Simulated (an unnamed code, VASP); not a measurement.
# CaFe2As2: VASP beside the unnamed code

Wanted: the spread between two codes on one cell, functional and k mesh.

Calculated with the unnamed code; plane waves, with VASP 6.6.1 beside it; single point at LDA, single point at PBE and single point at PBEsol, DFT+U.

## (1) Set-up

It takes space group Fmmm (No. 69, orthorhombic). The conventional cell has a = 5.488 Å, b = 5.495 Å, c = 11.802 Å, α = 90.00°, β = 90.00°, γ = 90.00°. Nearest to As lie 4 Fe at 2.45 Å and 1 As at 2.92 Å and 4 Ca at 3.11 Å. Nearest to Fe lie 4 As at 2.45 Å. Nearest to Ca lie 8 As at 3.11 Å. Farther neighbours are not listed.

As a file:

```xyz
5
Lattice="0.0000 2.7476 5.9012 2.7440 0.0000 5.9012 2.7440 2.7476 0.0000" Properties=species:S:1:pos:R:3 pbc="T T T"
As    2.7440    2.7476    1.4607
As    2.7440    2.7476   10.3417
Fe    4.1160    4.1214    8.8518
Fe    1.3720    1.3738    2.9506
Ca    2.7440    2.7476    5.9012
```

## (2) VASP: single point, LDA

With cell and atoms fixed, the geometry can't cause a difference; cores, projectors, grids and the points listed under the comparison can.

Lines of VASP's logs that name or quote its potential files are left out.

Contents of INCAR:

```
SYSTEM = CaFe2As2
PREC = Accurate
ENCUT = 400
EDIFF = 1E-06
NELM = 150
ISMEAR = 1
SIGMA = 0.15
LREAL = .FALSE.
ALGO = Normal
GGA = CA
NBANDS = 26
ISPIN = 2
MAGMOM = 0 0 3 -3 0
LMAXMIX = 4
LORBIT = 11
LWAVE = .FALSE.
LCHARG = .FALSE.
KPAR = 4
```

Contents of POSCAR:

```
CaFe2As2
1.0
    0.0000000000      2.7476037344      5.9011939204
    2.7440008356      0.0000000000      5.9011939204
    2.7440008356      2.7476037344      0.0000000000
As Fe Ca
2 2 1
Direct
    0.1237645000      0.1237645000      0.8762355000
    0.8762355000      0.8762355000      0.1237645000
    0.7500000000      0.7500000000      0.7500000000
    0.2500000000      0.2500000000      0.2500000000
    0.5000000000      0.5000000000      0.5000000000
```

Contents of KPOINTS:

```
Automatic mesh
0
Gamma
8 8 8
0 0 0
```

PAW data sets: As, Fe and Ca_sv (LDA family, release 64).

The run is started by

```sh
$ mpirun -np 4 vasp_std
```

Numbers of over 12 decimals in the logs are rounded to 6 here.

The program printed:

```text
[banner, memory and clock lines left out]
running    4 mpi-ranks, on    1 nodes
 distrk:  each k-point on    1 cores,    4 groups
 distr:  one band on    1 cores,    1 groups

 POSCAR found type information on POSCAR AsFeCa
 POSCAR found :  3 types and       5 ions
 LDA part: xc-table for (Slater(with rela. corr.)+CA(PZ))
 , standard interpolation
 POSCAR, INCAR and KPOINTS ok, starting setup
 FFT: planning ... GRIDC
 FFT: planning ... GRID_SOFT
 FFT: planning ... GRID
 WAVECAR not read
 entering main loop
       N       E                     dE             d eps       ncg     rms          rms(c)
DAV:   1     0.252519804404E+03    0.25252E+03   -0.13479E+04  9880   0.116E+03
DAV:   2    -0.166963673120E+02   -0.26922E+03   -0.25975E+03  9880   0.334E+02
DAV:   3    -0.362027496323E+02   -0.19506E+02   -0.18815E+02 16284   0.916E+01
DAV:   4    -0.371716950809E+02   -0.96895E+00   -0.95652E+00 14680   0.185E+01
DAV:   5    -0.372374605322E+02   -0.65765E-01   -0.65680E-01 17168   0.390E+00    0.191E+01
DAV:   6    -0.518936882824E+02   -0.14656E+02   -0.11811E+02 14888   0.131E+02    0.491E+01
DAV:   7    -0.337727399732E+02    0.18121E+02   -0.51958E+01 13760   0.978E+01    0.524E+00
DAV:   8    -0.338583223247E+02   -0.85582E-01   -0.55678E+00 16078   0.143E+01    0.254E+00
DAV:   9    -0.337638126212E+02    0.94510E-01   -0.60345E-01 16886   0.650E+00    0.870E-01
DAV:  10    -0.337635547882E+02    0.25783E-03   -0.52736E-02 13764   0.167E+00    0.317E-01
DAV:  11    -0.337623952050E+02    0.11596E-02   -0.40284E-03 16448   0.472E-01    0.284E-01
DAV:  12    -0.337618478611E+02    0.54734E-03   -0.13263E-03 14600   0.302E-01    0.838E-02
DAV:  13    -0.337618718035E+02   -0.23942E-04   -0.22089E-04 13600   0.136E-01    0.584E-02
DAV:  14    -0.337618735571E+02   -0.17536E-05   -0.37671E-05 17506   0.603E-02    0.351E-02
DAV:  15    -0.337618787129E+02   -0.51558E-05   -0.35229E-05 16536   0.715E-02    0.189E-02
DAV:  16    -0.337618803064E+02   -0.15935E-05   -0.60573E-06 10374   0.297E-02    0.128E-02
DAV:  17    -0.337618806369E+02   -0.33054E-06   -0.35406E-06  9146   0.173E-02
   1 F= -.33761881E+02 E0= -.33759621E+02  d E =-.677846E-02  mag=    -0.0000
```

Parts of OUTCAR (step 2):

```text
ion  position               nearest neighbor table
   1  0.124  0.124  0.876-   4 2.45   4 2.45   3 2.45   3 2.45
   2  0.876  0.876  0.124-   3 2.45   3 2.45   4 2.45   4 2.45
   3  0.750  0.750  0.750-   2 2.45   2 2.45   1 2.45   1 2.45   4 2.74   4 2.74   4 2.75   4 2.75

  LATTYP: Found a face centered orthorhombic cell.
 ALAT       =     5.4880016712
 B/A-ratio  =     1.0013130094
 C/A-ratio  =     2.1505802199

 Subroutine GETGRP returns: Found  8 space group operations
 (whereof  8 operations were pure point group operations)

The static configuration has the point symmetry D_2h.

 Found     95 irreducible k-points:

   k-points           NKPTS =     95   k-points in BZ     NKDIM =     95   number of bands    NBANDS=     26

   dimension x,y,z NGX =    42 NGY =   42 NGZ =   28
   dimension x,y,z NGXF=    84 NGYF=   84 NGZF=   56

   ENCUT  =  400.0 eV  29.40 Ry    5.42 a.u.  10.62 10.61  6.33*2*pi/ulx,y,z

   NELECT =      36.0000    total number of electrons

 k-points in reciprocal lattice and weights: Automatic mesh
   0.00000000  0.00000000  0.00000000       0.002
   0.12500000 -0.00000000  0.00000000       0.016
   0.25000000 -0.00000000  0.00000000       0.016
   0.37500000 -0.00000000 -0.00000000       0.016
   0.50000000 -0.00000000  0.00000000       0.008
   0.12500000  0.12500000  0.00000000       0.004
   0.25000000  0.12500000  0.00000000       0.016
   0.37500000  0.12500000 -0.00000000       0.016
   0.50000000  0.12500000 -0.00000000       0.016
[...]
-0.12500000  0.37500000  0.50000000       0.004
   0.00000000  0.50000000  0.50000000       0.002

 average (electrostatic) potential at core
       1 -52.6807       2 -52.6807       3 -44.2692       4 -44.2692       5 -44.5071

 E-fermi :   5.2670

 spin component 1
 k-point     1 :       0.0000    0.0000    0.0000
  band No.  band energies     occupation
    ...
     13       3.2140      1.00000
     14       3.6592      1.00000
     15       4.8268      1.00013
     16       5.1358      1.00685
     17       5.1365      1.00586
     18       5.3136      0.25094
     19       5.8896     -0.00000
     20       6.0062     -0.00000
     21       6.9086     -0.00000
     22       6.9096     -0.00000
    ...

 k-point     2 :       0.1250   -0.0000    0.0000
  band No.  band energies     occupation
    ...
     13       3.2467      1.00000
     14       3.6992      1.00000
     15       4.7180      1.00000
     16       4.9409      1.00437
     17       5.0521      1.03050
     18       5.2930      0.35582
     19       5.6975     -0.00019
     20       6.0448     -0.00000
     21       6.7053     -0.00000
     22       6.9238     -0.00000
    ...

 k-point     3 :       0.2500   -0.0000    0.0000
  band No.  band energies     occupation
    ...
     14       3.7074      1.00000
     15       4.3935      1.00000
     16       4.8022      1.00005
     17       4.8151      1.00009
     18       5.2130      0.78386
     19       5.4639     -0.03441
     20       6.0654     -0.00000
     21       6.5531     -0.00000
     22       7.3842     -0.00000
     23       7.7229     -0.00000
    ...

 k-point     4 :       0.3750   -0.0000   -0.0000
  band No.  band energies     occupation
    ...
     14       3.6996      1.00000
     15       4.1481      1.00000
     16       4.4843      1.00000
     17       4.5941      1.00000
     18       5.1128      1.02779
     19       5.5064     -0.02325
     20       5.8679     -0.00000
     21       6.8184     -0.00000
     22       6.9413     -0.00000
     23       8.1588     -0.00000
    ...

 k-point     5 :       0.5000   -0.0000    0.0000
  band No.  band energies     occupation
    ...
     14       3.8765      1.00000
     15       3.8770      1.00000
     16       4.2265      1.00000
     17       4.5118      1.00000
     18       5.0650      1.03352
     19       5.7349     -0.00005
     20       5.7746     -0.00001
     21       6.2618     -0.00000
     22       7.3072     -0.00000
     23       8.1572     -0.00000
    ...

 k-point     6 :       0.1250    0.1250    0.0000
  band No.  band energies     occupation
    ...
     13       3.1781      1.00000
     14       3.6631      1.00000
     15       4.7393      1.00000
     16       5.1479      0.98849
     17       5.1489      0.98676
     18       5.3085      0.27574
     19       6.0064     -0.00000
     20       6.0202     -0.00000
     21       6.9771     -0.00000
     22       6.9776     -0.00000
    ...

  Total       -6.1531885     -6.2281589     -8.3440567     -0.0000000      0.0000000      0.0000000
  in kB     -110.7905150   -112.1403853   -150.2379358     -0.0000000      0.0000000      0.0000000
  external PRESSURE =    -124.3896120 kB  Pullay stress =       0.0000000 kB

  energy-cutoff  :      400.00
  volume of cell :       88.98
      direct lattice vectors                 reciprocal lattice vectors
     0.000000000  2.747603734  5.901193920    -0.182215688  0.181976751  0.084728617
     2.744000836  0.000000000  5.901193920     0.182215688 -0.181976751  0.084728617
     2.744000836  2.747603734  0.000000000     0.182215688  0.181976751 -0.084728617

 POSITION                                       TOTAL-FORCE (eV/Angst)
 -----------------------------------------------------------------------------------
      2.74400      2.74760      1.46072        -0.000000     -0.000000      2.403059
      2.74400      2.74760     10.34167        -0.000000     -0.000000     -2.403059
      4.11600      4.12141      8.85179        -0.000000      0.000000     -0.000000
      1.37200      1.37380      2.95060        -0.000000     -0.000000     -0.000000
      2.74400      2.74760      5.90119         0.000000     -0.000000      0.000000
 -----------------------------------------------------------------------------------
    total drift:                               -0.000000     -0.000000      0.000000

  FREE ENERGIE OF THE ION-ELECTRON SYSTEM (eV)
  ---------------------------------------------------
  free  energy   TOTEN  =       -33.7618806369 eV

  energy  without entropy=      -33.7551021757  energy(sigma->0) =      -33.75962115

 total charge
# of ion       s       p       d       tot
------------------------------------------
    1        1.223   1.547   0.060   2.831
    2        1.223   1.547   0.060   2.831
    3        0.371   0.423   6.358   7.152
    4        0.371   0.423   6.358   7.152
    5        2.030   5.836   0.276   8.142
--------------------------------------------------
tot          5.218   9.776  13.113  28.107

 magnetization (x)
# of ion       s       p       d       tot
------------------------------------------
    1        0.000   0.000   0.000   0.000
    2        0.000   0.000   0.000   0.000
    3        0.018   0.028   1.551   1.597
    4       -0.018  -0.028  -1.551  -1.597
    5        0.000   0.000   0.000   0.000
--------------------------------------------------
tot          0.000   0.000  -0.000  -0.000

[... 1 further part left out ...]
```

The magnetic state follows from one typed start and may not be the lowest.

(Continued in part 2 of 3.)

[Lines on the potential files, build, host, timing and source positions are cut from VASP's logs without a mark.]

[Logs are printed without paths, hosts, clocks, repeated set-up lines and the standing remarks that a program may print on its own settings, such as how far it seeks lower states.]

[Hosts, paths, dates, database ids (printed as entryN), source tags and the programs' standing remarks are cut or masked in the printed files.]
